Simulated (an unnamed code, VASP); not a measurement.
# Cross-check of NiO between VASP and the unnamed code

Aim: how closely do two programs agree when they are given the same cell, functional and k mesh? The cell is taken from a series of runs on this material, whose earlier steps may have relaxed, scaled, displaced or heated it; both programs get it as it stands.

Program: the unnamed code. Level of theory: plane waves, with VASP 6.6.1 beside it; LDA, DFT+U. Results are calculated unless marked as measured.

### 1. The starting structure

Symmetry: Fm-3m, No. 225, cubic system. Conventional cell: a = 4.172 Å, b = 4.172 Å, c = 4.172 Å, α = 90.00°, β = 90.00°, γ = 90.00°. Nearest to Ni lie 6 O at 2.09 Å. Nearest to O lie 6 Ni at 2.09 Å. Farther neighbours and most contacts between anions are not listed.

### 2. The unnamed code: single point, LDA, DFT+U, pair 1

The unnamed code runs on its default PAW (the set named soft_2) files.

A single point takes one fixed geometry, so differences don't come from the geometry; what else differs is listed under the comparison.

input.yaml

```yaml
crystal:
  lattice:
    - [0.0, 2.085901641, 2.085901641]
    - [-2.085901641, 0.0, -2.085901641]
    - [-4.171803282, -4.171803282, 4.171803282]
  atoms:
    - { symbol: Ni, position: [0.0, 0.0, 0.0], spin: 2.0 }
    - { symbol: Ni, position: [0.333333333, 0.666666667, 0.666666667], spin: 2.0 }
    - { symbol: Ni, position: [0.666666667, 0.333333333, 0.333333333], spin: -2.0 }
    - { symbol: O, position: [0.666666667, 0.333333333, 0.833333333] }
    - { symbol: O, position: [0.0, 0.0, 0.5] }
    - { symbol: O, position: [0.333333333, 0.666666667, 0.166666667] }
magnetization:
  spin_polarized: true
kpoints:
  mp_grid: { grid: [9, 9, 3] }
hamiltonian:
  xc: lda
  hubbard:
    sites:
      - { species: Ni, l: d, u_eff: 6.6 }
      - { site: 0, l: d, u_eff: 6.6, starting_ns: [{ spin: up, occupation_matrix: ni1_major }, { spin: down, occupation_matrix: ni1_minor }] }
      - { site: 1, l: d, u_eff: 6.6, starting_ns: [{ spin: up, occupation_matrix: ni1_major }, { spin: down, occupation_matrix: ni1_minor }] }
      - { site: 2, l: d, u_eff: 6.6, starting_ns: [{ spin: up, occupation_matrix: ni1_minor }, { spin: down, occupation_matrix: ni1_major }] }
    projectors: ortho-atomic
    occupation_matrices:
      ni1_major:
        matrix:
          - [0.998, 0.0, 0.0, 0.0, 0.0]
          - [0.0, 0.999, 0.0, 0.0, 0.0]
          - [0.0, 0.0, 0.999, 0.0, 0.0]
          - [0.0, 0.0, 0.0, 0.998, 0.0]
          - [0.0, 0.0, 0.0, 0.0, 0.999]
      ni1_minor:
        matrix:
          - [0.161, 0.0, 0.0, 0.0, 0.0]
          - [0.0, 0.997, 0.0, 0.0, 0.0]
          - [0.0, 0.0, 0.997, 0.0, 0.0]
          - [0.0, 0.0, 0.0, 0.161, 0.0]
          - [0.0, 0.0, 0.0, 0.0, 0.997]
scf:
  occupations: { method: fermi_dirac, width: 0.05 }
output:
  eigenvalues: true
```

Launch:

```console
dft run input.yaml --threads 4 --pin off --max-ram 8192MiB --backend cpu --events-out ev --progress --plain --runs-dir out
```

Numbers of over 12 decimals in the logs are rounded to 6 here.

Log:

```text
Engine: dft, aarch64-unknown-linux-gnu
Pseudopotentials: kind: paw
Pseudopotential: Ni, paw, valence charge 18, recommended cutoff 420 eV (normal), Ni.paw
Pseudopotential: O, paw, valence charge 6, recommended cutoff 420 eV (normal), O.paw
Functional definition: SPW92
  exchange = slater_x
  correlation = pw_c
Crystal: 6 atoms, lattice volume = 54.454 Å³
Basis set: ecut = 420 eV, 1057 PW (Γ)
Bands: 47, of which v1, the nominal top of the filled ones, is band 36 counted from 1 (35 counted from 0)
Symmetry: 12 space group operations
Space group: P-3m1 (ITA 164), of the structure as read, at distance tolerance 3.8e-5 Å
Magnetic group: BNS 164.85 (UNI 1315), of the structure as read, at distance tolerance 3.8e-5 Å
k-points: 31 of 243
Non-local potential: Ni, projectors of the file, l = 0: 3, l = 1: 2, l = 2: 3, l = 3: 1
Non-local potential: O, projectors of the file, l = 0: 2, l = 1: 2, l = 2: 1
PAW form: soft (Blöchl's): semilocal exchange-correlation on the pseudo side does not see the compensation charge
PAW frozen core: Ni, regenerated for the run's functional, and the local potential with it (the file was generated under x = pbe(κ = 0.804, μ = 0.219515), c = pbe(β = 0.066725))
PAW frozen core: O, regenerated for the run's functional, and the local potential with it (the file was generated under x = pbe(κ = 0.804, μ = 0.219515), c = pbe(β = 0.066725))
PAW one-centre angular grid: Ni, 590 points (default); XC on 64 Gauss nodes
PAW one-centre angular grid: O, 110 points (default); XC on 64 Gauss nodes
Initial density: superposition of atomic densities (chi_scale 0.1, normalization cell, long waves kept (reshape's long-wave potential 0.00 eV rms))
Starting moments: Σ|m| = 6 μB on 3 of 6 sites
Initial wavefunctions: pseudopotential atomic-orbital guess
Functional: x = slater, c = lda
SCF iter   1: F=—  HF=-18980.983683 eV  |F-HF|=—  |Δ(HF+E_count)|=         —  Δρ=1.79e-1 (↑1.45e-1 ↓1.79e-1)  dr2=3.25e1  dr2_m=2.97e0  M=1.881 μB ∫|m|=4.113 μB  β_m=0.30  ethr=3.10e-3  ⟨swp⟩=5.0  Hψ=9565  notcnv=0  defer=4
preconditioner: auto → Kerker (q_TF=auto, 2.858 Å⁻¹)  [metal: Δε(μ)=0.005 eV  Ē_g=14.881 eV  σ=0.050 eV  W_gap=0.03  n_scr=24 (ndim 8)  ℏωp=34.9 eV  f_vac=0.000  D(μ)=0.88/eV (n_scr^D=2)]
spin=Collinear: Kerker preconditioning applied to the charge; magnetization (m = ρ↑ − ρ↓) channel mixes plain (no charge-response kernel on spin).
SCF iter   2: F=—  HF=-18976.918830 eV  |F-HF|=—  |Δ(HF+E_count)|=    4.06e0  Δρ=6.47e-2 (↑5.10e-2 ↓6.47e-2)  dr2=9.36e-1  dr2_m=8.02e-1  M=2.000 μB ∫|m|=5.372 μB  β_m=1.00  ethr=3.10e-3  ⟨swp⟩=3.7  Hψ=6527  notcnv=0  defer=256
preconditioner: auto → Resta (q_TF=auto, 2.858 Å⁻¹)  ε∞=6.8  [insulator: Δε(μ)=1.809 eV  Ē_g=14.448 eV  σ=0.050 eV  W_gap=1.00  n_scr=24 (ndim 8)  ℏωp=34.9 eV  f_vac=0.000  D(μ)=0.00/eV (n_scr^D=0)  ε∞_Penn≈6.8]
spin=Collinear: Resta preconditioning applied to the charge; magnetization (m = ρ↑ − ρ↓) channel mixes plain (no charge-response kernel on spin).
SCF iter   3: F=—  HF=-18976.835170 eV  |F-HF|=—  |Δ(HF+E_count)|=   8.37e-2  Δρ=3.03e-2 (↑3.03e-2 ↓2.96e-2)  dr2=5.45e-1  dr2_m=2.73e-3  M=2.000 μB ∫|m|=5.397 μB  β_m=1.00  ethr=1.30e-3  ⟨swp⟩=2.8  Hψ=4529  notcnv=0  defer=311
SCF iter   4: F=—  HF=-18976.881927 eV  |F-HF|=—  |Δ(HF+E_count)|=   4.68e-2  Δρ=5.44e-3 (↑4.94e-3 ↓5.44e-3)  dr2=2.01e-2  dr2_m=4.41e-3  M=2.000 μB ∫|m|=5.441 μB  β_m=1.00  ethr=7.58e-4  ⟨swp⟩=3.0  Hψ=4552  notcnv=0  defer=311
SCF iter   5: F=—  HF=-18976.997366 eV  |F-HF|=—  |Δ(HF+E_count)|=   1.15e-1  Δρ=5.06e-3 (↑4.78e-3 ↓5.06e-3)  dr2=1.91e-2  dr2_m=1.29e-3  M=2.000 μB ∫|m|=5.474 μB  β_m=1.00  ethr=2.80e-5  ⟨swp⟩=2.3  Hψ=5545  notcnv=0  defer=356
SCF iter   6: F=—  HF=-18977.064693 eV  |F-HF|=—  |Δ(HF+E_count)|=   6.73e-2  Δρ=2.31e-3 (↑2.16e-3 ↓2.31e-3)  dr2=7.62e-3  dr2_m=1.16e-4  M=2.000 μB ∫|m|=5.483 μB  β_m=0.30  ethr=2.66e-5  ⟨swp⟩=2.1  Hψ=3756  notcnv=0  defer=356
Mixer restart at iter 6: flushing history
spin-set hold released at iteration 6 (site moments contracting): the magnetisation degrees of freedom join the quasi-Newton model from the next iteration; the mixer history was flushed
SCF iter   7: F=—  HF=-18977.096347 eV  |F-HF|=—  |Δ(HF+E_count)|=   3.17e-2  Δρ=1.05e-3 (↑8.37e-4 ↓1.05e-3)  dr2=1.46e-3  dr2_m=4.02e-5  M=2.000 μB ∫|m|=5.480 μB  β_m=0.62  ethr=1.06e-5  ⟨swp⟩=2.1  Hψ=3820  notcnv=0  defer=356
SCF iter   8: F=—  HF=-18977.129283 eV  |F-HF|=—  |Δ(HF+E_count)|=   3.29e-2  Δρ=1.81e-3 (↑1.81e-3 ↓1.77e-3)  dr2=4.23e-3  dr2_m=1.85e-4  M=2.000 μB ∫|m|=5.490 μB  β_m=0.51  ethr=2.02e-6  ⟨swp⟩=2.0  Hψ=5017  notcnv=0  defer=356
SCF iter   9: F=—  HF=-18977.128415 eV  |F-HF|=—  |Δ(HF+E_count)|=   8.67e-4  Δρ=2.43e-4 (↑2.12e-4 ↓2.43e-4)  dr2=3.36e-5  dr2_m=1.49e-5  M=2.000 μB ∫|m|=5.484 μB  β_m=0.75  ethr=2.02e-6  ⟨swp⟩=2.0  Hψ=4970  notcnv=0  defer=356
SCF iter  10: F=—  HF=-18977.128442 eV  |F-HF|=—  |Δ(HF+E_count)|=   2.64e-5  Δρ=1.04e-4 (↑1.04e-4 ↓5.78e-5)  dr2=5.88e-6  dr2_m=1.13e-6  M=2.000 μB ∫|m|=5.484 μB  β_m=0.88  ethr=4.67e-8  ⟨swp⟩=2.0  Hψ=3799  notcnv=0  defer=356
SCF iter  11: F=—  HF=-18977.128444 eV  |F-HF|=—  |Δ(HF+E_count)|=   1.89e-6  Δρ=6.54e-5 (↑5.94e-5 ↓6.54e-5)  dr2=5.01e-6  dr2_m=7.02e-8  M=2.000 μB ∫|m|=5.484 μB  β_m=0.69  ethr=8.17e-9  ⟨swp⟩=2.0  Hψ=4723  notcnv=0  defer=356
SCF iter  12: F=—  HF=-18977.128442 eV  |F-HF|=—  |Δ(HF+E_count)|=   1.61e-6  Δρ=2.18e-5 (↑1.28e-5 ↓2.18e-5)  dr2=3.32e-7  dr2_m=2.64e-8  M=2.000 μB ∫|m|=5.484 μB  β_m=0.74  ethr=6.96e-9  ⟨swp⟩=2.0  Hψ=4572  notcnv=0  defer=356
iter 13 met the thresholds in force, and the SCF goes on: an eigenvalue changes by 0.86 meV, over its tolerance of 0.50 meV (output.eigenvalues, Limitations)
SCF iter  13: F=-18977.128442 eV  HF=-18977.128442 eV  |F-HF|=4.81e-8  |Δ(HF+E_count)|=   3.58e-8  Δρ=7.49e-6 (↑5.47e-6 ↓7.49e-6)  dr2=5.86e-8  dr2_m=2.05e-9  M=2.000 μB ∫|m|=5.484 μB  β_m=0.66  ethr=1.39e-10  ⟨swp⟩=8.4  Hψ=11662  notcnv=0
SCF iter  14: F=-18977.128442 eV  HF=-18977.128442 eV  |F-HF|=6.08e-10  |Δ(HF+E_count)|=   1.06e-8  Δρ=1.78e-6 (↑1.78e-6 ↓1.60e-6)  dr2=2.97e-9  dr2_m=3.22e-10  M=2.000 μB ∫|m|=5.484 μB  ethr=8.14e-11  ⟨swp⟩=1.0  Hψ=6974  notcnv=0
SCF 1 converged in 14 iterations: F = -18977.128442 eV  dr2 = 2.97e-9
  greatest PAW one-centre occupation: 1.003 electrons in one spin orbital (limit 2), on the Ni atom at site 2 (counted from 0), in its partial waves of l = 1
SCF converged after 14 iterations
an eigenvalue changed by more than its tolerance at an iteration that met the thresholds in force, so the SCF went on 1 time: the last check found none over its tolerance
Magnetization: 2.0000 μB (37.0000 up, 35.0000 down)
Absolute magnetization: 5.4814 μB (∫|ρ↑−ρ↓|, with the PAW one-centre terms)
Spin contamination: 1.8823 ħ² per cell (⟨S²⟩ above its minimum at these occupations)
Per-site moments (μB) at R_I (Å): [(1.657015, 0.860434), (1.657015, 0.860434), (-1.619212, 0.860434), (0.211001, 0.860434), (0.00952677, 0.860434), (0.00952677, 0.860434)]
Free energy (F): -18977.128442 eV
Harris-Foulkes:  -18977.128442 eV  (|F-HF|=6.08e-10)
Internal energy: -18977.128442 eV  (E = F + TS)
E sigma→0 (E₀):  -18977.128442 eV
Fermi energy:    14.229077 eV
--- Per-component energies (eV) ---
  E_band       = -1083.589716
  E_kinetic    = 1349.817067
  E_local      = -11952.750167  (includes V_loc(G=0)·N_el)
  E_nonlocal   = 2083.322500
  E_hartree    = 4898.806296
  E_xc         = -463.669445
  E_vxc        = -598.266364  (∫ρ·V_xc dr)
  E_hubbard    = 3.157775  (on-site DFT+U / exact-exchange correction)
  E_vhub       = -76.185738  (the Hubbard potential's part of the band-sum identity)
  E_paw        = -5133.018336  (= ΣΔE_a)
  E_vpaw       = -1687.153197  (= ΣTr[D̂ρ^β])
  E_aug_tail   = 0.009474  (compensation charges beyond the density's cutoff)
  E_ewald      = -9764.396731
  E_core_change = 1.593126  (= ΣΔE_core)
  E_smearing   = -0.000000  (= −TS)
  E_closure    = 0.000000  (closes the sum)
  Σ components = -18977.128442   (vs F -18977.128442, Δ=0.00e0)
--- Specified on-site occupations, and those of the state reported ---
  electrons in the specified blocks: 24.9180 specified, 25.0004 found
  site 2 (l=d) ↑: largest change of an orbital's occupation 0.0278; electrons 3.3130 specified, 3.3669 found; spectral distance 0.0393
  site 1 (l=d) ↓: largest change of an orbital's occupation 0.0134; electrons 3.3130 specified, 3.3384 found; spectral distance 0.0190
  site 0 (l=d) ↓: largest change of an orbital's occupation 0.0134; electrons 3.3130 specified, 3.3384 found; spectral distance 0.0190
  site 2 (l=d) ↓: largest change of an orbital's occupation 0.0042; electrons 4.9930 specified, 4.9827 found; spectral distance 0.0060
  site 1 (l=d) ↑: largest change of an orbital's occupation 0.0023; electrons 4.9930 specified, 4.9870 found; spectral distance 0.0033
  site 0 (l=d) ↑: largest change of an orbital's occupation 0.0023; electrons 4.9930 specified, 4.9870 found; spectral distance 0.0033
--- Band table (eV; the first three rows and the last of 62) ---
  k-point 0 ↑: bands = [... 32 lower, 11.5957, 11.5957, 11.6009, 13.0698, 13.0698, 15.7719, 16.3216, 16.3216, ... 7 higher]
  k-point 1 ↑: bands = [... 32 lower, 11.1378, 12.0398, 12.0398, 12.8787, 12.8787, 16.3446, 16.3446, 16.6385, ... 7 higher]
  k-point 2 ↑: bands = [... 32 lower, 11.2786, 11.8843, 11.9777, 12.5327, 12.8875, 16.0956, 16.3418, 16.5946, ... 7 higher]
  k-point 30 ↓: bands = [... 32 lower, 10.8541, 11.6445, 11.6445, 15.9443, 16.3200, 16.3200, 16.6268, 22.8782, ... 7 higher]
Occupation matrices written to <dir>
```

Wall time 3.4 s (4 threads of Arm Neoverse V2, shared host); peak memory 0.45 GiB.

(Continued in part 2 of 3.)

[Lines on the potential files, build, host, timing and source positions are cut from VASP's logs without a mark.]

[Logs are printed without paths, hosts, clocks, repeated set-up lines and the standing remarks that a program may print on its own settings, such as how far it seeks lower states.]

[Hosts, paths, dates, database ids (printed as entryN), source tags and the programs' standing remarks are cut or masked in the printed files.]

[VASP runs that did not converge can be left out without a line of their own.]
